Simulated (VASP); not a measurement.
# TcIr (P-6m2) in VASP: single point with LDA

Aim: the single point of TcIr with LDA.

All numbers are computed with VASP 6.6.1; they aren't measurements. Logs are shortened: lines on timing, memory, paths and dates and some standing lists are left out, and cuts for length are marked.

## 1. The cell of the first run

It takes space group P-6m2 (No. 187, hexagonal). Conventional cell: a = 2.740 Å, b = 2.740 Å, c = 4.355 Å, α = 90.00°, β = 90.00°, γ = 120.00°. Tc (site symmetry -6m2) has 6 Ir at 2.69 Å and 6 Tc at 2.74 Å within 3.5 Å. Within 3.5 Å of Ir (site symmetry -6m2) lie 6 Tc at 2.69 Å and 6 Ir at 2.74 Å.

## 2. Single point, LDA, non-collinear spin, zero start, spin-orbit coupling

INCAR reads:

```
PREC = Accurate
ENCUT = 520
EDIFF = 1E-6
ISMEAR = -1
SIGMA = 0.05
LREAL = False
LASPH = True
NELM = 150
ALGO = Normal
ISIF = 2
LWAVE = False
LCHARG = False
MAGMOM = 0 0 0 0 0 0
LORBIT = 11
LSORBIT = True
GGA_COMPAT = False
LORBMOM = True
LMAXMIX = 4
NBANDS = 34
```

KPOINTS reads:

```
regular mesh
0
Gamma
  9 9 5
```

POSCAR reads:

```
TcIr
1.0
    2.7399061488      0.0000000000      0.0000000000
   -1.3699530744      2.3728283288      0.0000000000
    0.0000000000      0.0000000000      4.3554605800
Tc Ir
1 1
Direct
    0.3333333300      0.6666666700      0.0000000000
    0.6666666700      0.3333333300      0.5000000000
```

Potentials or basis: VASP PAW LDA potentials, release 64 (Tc_pv, Ir).

Launch:

```console
> cat potpaw_LDA.64/Tc_pv/POTCAR potpaw_LDA.64/Ir/POTCAR > POTCAR
> mpirun -np 1 vasp_ncl > vasp.out
```

OUTCAR:

```text
PREC = Accurate
   ENCUT = 520
   EDIFF = 1E-6
   ISMEAR = -1
   LREAL = False
   LASPH = True
   NELM = 150
   ISIF = 2
   LORBIT = 11
   LSORBIT = True

 ion  position               nearest neighbor table
   1  0.333  0.667  0.000-   2 2.69   2 2.69   2 2.69   2 2.69   2 2.69   2 2.69
   2  0.667  0.333  0.500-   1 2.69   1 2.69   1 2.69   1 2.69   1 2.69   1 2.69

  LATTYP: Found a hexagonal cell.
 ALAT       =     2.7399061488
 C/A-ratio  =     1.5896386020

  Lattice vectors:

 A1 = (   2.7399061488,   0.0000000000,   0.0000000000)
 A2 = (  -1.3699530744,   2.3728283288,   0.0000000000)
 A3 = (   0.0000000000,   0.0000000000,   4.3554605800)

Analysis of symmetry for initial positions (statically):
=====================================================================
 Subroutine PRICEL returns:
 Original cell was already a primitive cell.

 Routine SETGRP: Setting up the symmetry group for a
 hexagonal supercell.

 Subroutine GETGRP returns: Found 12 space group operations
 (whereof 12 operations were pure point group operations)
 out of a pool of 24 trial point group operations.

The static configuration has the point symmetry D_3h.

Analysis of symmetry for dynamics (positions and initial velocities):
=====================================================================
 Subroutine PRICEL returns:
 Original cell was already a primitive cell.

 Routine SETGRP: Setting up the symmetry group for a
 hexagonal supercell.

 Subroutine GETGRP returns: Found 12 space group operations
 (whereof 12 operations were pure point group operations)
 out of a pool of 24 trial point group operations.

The dynamic configuration has the point symmetry D_3h.

Analysis of structural, dynamic, and magnetic symmetry:
=====================================================================
 Subroutine PRICEL returns:
 Original cell was already a primitive cell.

 Routine SETGRP: Setting up the symmetry group for a
 hexagonal supercell.

 Subroutine GETGRP returns: Found 12 space group operations
 (whereof 12 operations were pure point group operations)
 out of a pool of 24 trial point group operations.

The overall configuration has the point symmetry D_3h.

 Subroutine INISYM returns: Found 12 space group operations
 (whereof 12 operations are pure point group operations),
 and found     1 'primitive' translations

----------------------------------------------------------------------------------------

                                     Primitive cell

  volume of cell :      28.3163

  direct lattice vectors                    reciprocal lattice vectors
     2.739906149  0.000000000  0.000000000     0.364976005  0.210718995  0.000000000
    -1.369953074  2.372828329  0.000000000     0.000000000  0.421437989  0.000000000
     0.000000000  0.000000000  4.355460580     0.000000000  0.000000000  0.229596843

  length of vectors
     2.739906149  2.739906149  4.355460580     0.421437989  0.421437989  0.229596843

  position of ions in fractional coordinates (direct lattice)
     0.333333330  0.666666670  0.000000000
     0.666666670  0.333333330  0.500000000

  ion indices of the primitive-cell ions
   primitive index   ion index
                 1           1
                 2           2

----------------------------------------------------------------------------------------

 KPOINTS: regular mesh

Automatic generation of k-mesh.
 Grid dimensions read from file:
 generate k-points for:    9    9    5

 Generating k-lattice:

  Cartesian coordinates                     Fractional coordinates (reciprocal lattice)
[... 89 lines left out ...]
   LEPSILON=     F    determine dielectric tensor
   LRPA    =     F    only Hartree local field effects (RPA)
  energy-cutoff  :      520.00
  volume of cell :       28.32
 maximum number of plane-waves:      1546
   NGX = 11   NGY = 11   NGZ = 17

 number of electron      21.9999999 magnetization       0.0000000      0.0000000      0.0000000

 number of electron      21.9999999 magnetization      -0.0000000      0.0000000      0.0000000

 number of electron      21.9999999 magnetization      -0.0000000     -0.0000000     -0.0000000

 number of electron      21.9999999 magnetization      -0.0000000     -0.0000000      0.0000000

 Free energy of the ion-electron system (eV)
  ---------------------------------------------------
  ext. energy  EPLUGINS =         0.00000000
  ---------------------------------------------------
  free energy    TOTEN  =       -23.01488718 eV

  energy without entropy =      -23.00344509  energy(sigma->0) =      -23.00916613

 E-fermi :  11.6160     XC(G=0): -14.1164

 val. band max:       11.6032017442   @ k =   0.2222  -0.0000   0.2000
 cond. band min:      11.6188202698   @ k =   0.2222   0.1111   0.2000
 fundamental gap:      0.0156185255
 Fermi energy:        11.6159543403

 k-point     1 :       0.0000    0.0000    0.0000
  band No.  band energies     occupation
      1     -29.0206      1.00000
      2     -29.0206      1.00000
      3     -26.2815      1.00000
      4     -26.2815      1.00000
      5     -25.8478      1.00000
      6     -25.8478      1.00000
[... 877 lines left out ...]
     33      26.2953      0.00000
     34      26.4272      0.00000

 [... further k-points ...]
[... 5 lines left out ...]
  --------------------------------------------------------------------------------------
  -------------------------------------------------------------------------------------
  Total       -1.8326222     -1.8326222     -1.8822541      0.0000000      0.0000000      0.0000000
  in kB     -103.6925216   -103.6925216   -106.5007661      0.0000000      0.0000000      0.0000000
  external PRESSURE =    -104.6286031 kB  Pullay stress =       0.0000000 kB

 VOLUME and BASIS-vectors are now :
 -----------------------------------------------------------------------------
  energy-cutoff  :      520.00
  volume of cell :       28.32
      direct lattice vectors                 reciprocal lattice vectors
     2.739906149  0.000000000  0.000000000     0.364976005  0.210718995  0.000000000
    -1.369953074  2.372828329  0.000000000     0.000000000  0.421437989  0.000000000
     0.000000000  0.000000000  4.355460580     0.000000000  0.000000000  0.229596843

 POSITION                                       TOTAL-FORCE (eV/Angst)
 -----------------------------------------------------------------------------------
     -0.00000      1.58189      0.00000         0.000000      0.000000      0.000000
      1.36995      0.79094      2.17773        -0.000000      0.000000      0.000000
 -----------------------------------------------------------------------------------
    total drift:                                0.000014     -0.000008      0.000000

  FREE ENERGIE OF THE ION-ELECTRON SYSTEM (eV)
  ---------------------------------------------------
  free  energy   TOTEN  =       -23.0148871808 eV

  energy  without entropy=      -23.0034450876  energy(sigma->0) =      -23.00916613

 orbital moment (x)

 # of ion     p       d       tot
 ----------------------------------------
  1        -0.000  -0.000  -0.000
  2        -0.000  -0.000  -0.000
 ----------------------------------------
           -0.000  -0.000  -0.000

 orbital moment (y)

 # of ion     p       d       tot
 ----------------------------------------
  1         0.000   0.000   0.000
  2         0.000  -0.000  -0.000
 ----------------------------------------
            0.000   0.000   0.000

 orbital moment (z)

 # of ion     p       d       tot
 ----------------------------------------
  1         0.000   0.000   0.000
  2         0.000   0.000   0.000
 ----------------------------------------
            0.000   0.000   0.000

 Spin-Orbit-Coupling matrix elements

 Ion:    1  E_soc:     -0.1979665
 l=   1
     0.0000000    -0.0275622    -0.0271473
    -0.0275622     0.0000000    -0.0275622
    -0.0271473    -0.0275622     0.0000000
 l=   2
     0.0000000    -0.0011678     0.0000000    -0.0011678    -0.0047316
    -0.0011678     0.0000000    -0.0030021    -0.0013046    -0.0011678
     0.0000000    -0.0030021     0.0000000    -0.0030021     0.0000000
    -0.0011678    -0.0013046    -0.0030021     0.0000000    -0.0011678
    -0.0047316    -0.0011678     0.0000000    -0.0011678     0.0000000
 l=   3
     0.0000000     0.0000000     0.0000000     0.0000000     0.0000000     0.0000000     0.0000000
     0.0000000     0.0000000     0.0000000     0.0000000     0.0000000     0.0000000     0.0000000
     0.0000000     0.0000000     0.0000000     0.0000000     0.0000000     0.0000000     0.0000000
     0.0000000     0.0000000     0.0000000     0.0000000     0.0000000     0.0000000     0.0000000
     0.0000000     0.0000000     0.0000000     0.0000000     0.0000000     0.0000000     0.0000000
     0.0000000     0.0000000     0.0000000     0.0000000     0.0000000     0.0000000     0.0000000
     0.0000000     0.0000000     0.0000000     0.0000000     0.0000000     0.0000000     0.0000000

 Ion:    2  E_soc:     -0.7701273
 l=   1
     0.0000000    -0.0410455    -0.0402119
    -0.0410455     0.0000000    -0.0410455
    -0.0402119    -0.0410455     0.0000000
 l=   2
     0.0000000    -0.0178705     0.0000000    -0.0178705    -0.0689864
    -0.0178705     0.0000000    -0.0518386    -0.0186154    -0.0178705
     0.0000000    -0.0518386     0.0000000    -0.0518386     0.0000000
    -0.0178705    -0.0186154    -0.0518386     0.0000000    -0.0178705
    -0.0689864    -0.0178705     0.0000000    -0.0178705     0.0000000
 l=   3
     0.0000000     0.0000000     0.0000000     0.0000000     0.0000000     0.0000000     0.0000000
     0.0000000     0.0000000     0.0000000     0.0000000     0.0000000     0.0000000     0.0000000
     0.0000000     0.0000000     0.0000000     0.0000000     0.0000000     0.0000000     0.0000000
     0.0000000     0.0000000     0.0000000     0.0000000     0.0000000     0.0000000     0.0000000
     0.0000000     0.0000000     0.0000000     0.0000000     0.0000000     0.0000000     0.0000000
     0.0000000     0.0000000     0.0000000     0.0000000     0.0000000     0.0000000     0.0000000
     0.0000000     0.0000000     0.0000000     0.0000000     0.0000000     0.0000000     0.0000000

 total charge

# of ion       s       p       d       tot
------------------------------------------
    1        0.454   6.514   5.114  12.083
    2        0.710   0.777   6.973   8.460
--------------------------------------------------
tot          1.164   7.291  12.087  20.543

 magnetization (x)

# of ion       s       p       d       tot
------------------------------------------
    1        0.000   0.000   0.000   0.000
    2        0.000   0.000   0.000   0.000
--------------------------------------------------
tot          0.000   0.000   0.000   0.000

 magnetization (y)

# of ion       s       p       d       tot
------------------------------------------
    1        0.000   0.000   0.000   0.000
    2        0.000  -0.000   0.000  -0.000
--------------------------------------------------
tot          0.000  -0.000   0.000   0.000

 magnetization (z)

# of ion       s       p       d       tot
------------------------------------------
    1        0.000  -0.000   0.000  -0.000
    2        0.000   0.000   0.000   0.000
--------------------------------------------------
tot          0.000  -0.000   0.000   0.000
```

Wall time 88 s (1 thread of Intel Xeon Platinum 8259CL at 2.50GHz (Skylake/Cascade Lake), shared host); peak memory 0.22 GiB.

What came out:

| Item | Value |
| --- | --- |
| Free energy | -23.0149 eV |
| Pressure | -10.5 GPa |
| Net moment | 0.00 μB per cell |
| Valence electrons inside the program's atomic spheres | Tc 12.08; Ir 8.46 |

Stress tensor (GPa, compression positive):
```
-10.37   0.00   0.00
  0.00 -10.37   0.00
  0.00   0.00 -10.65
```

Moments on the atoms (μB; x, y, z):
```
Tc  0.00 0.00 0.00
Ir  0.00 0.00 0.00
```

Caveat: the cell stands under tension.
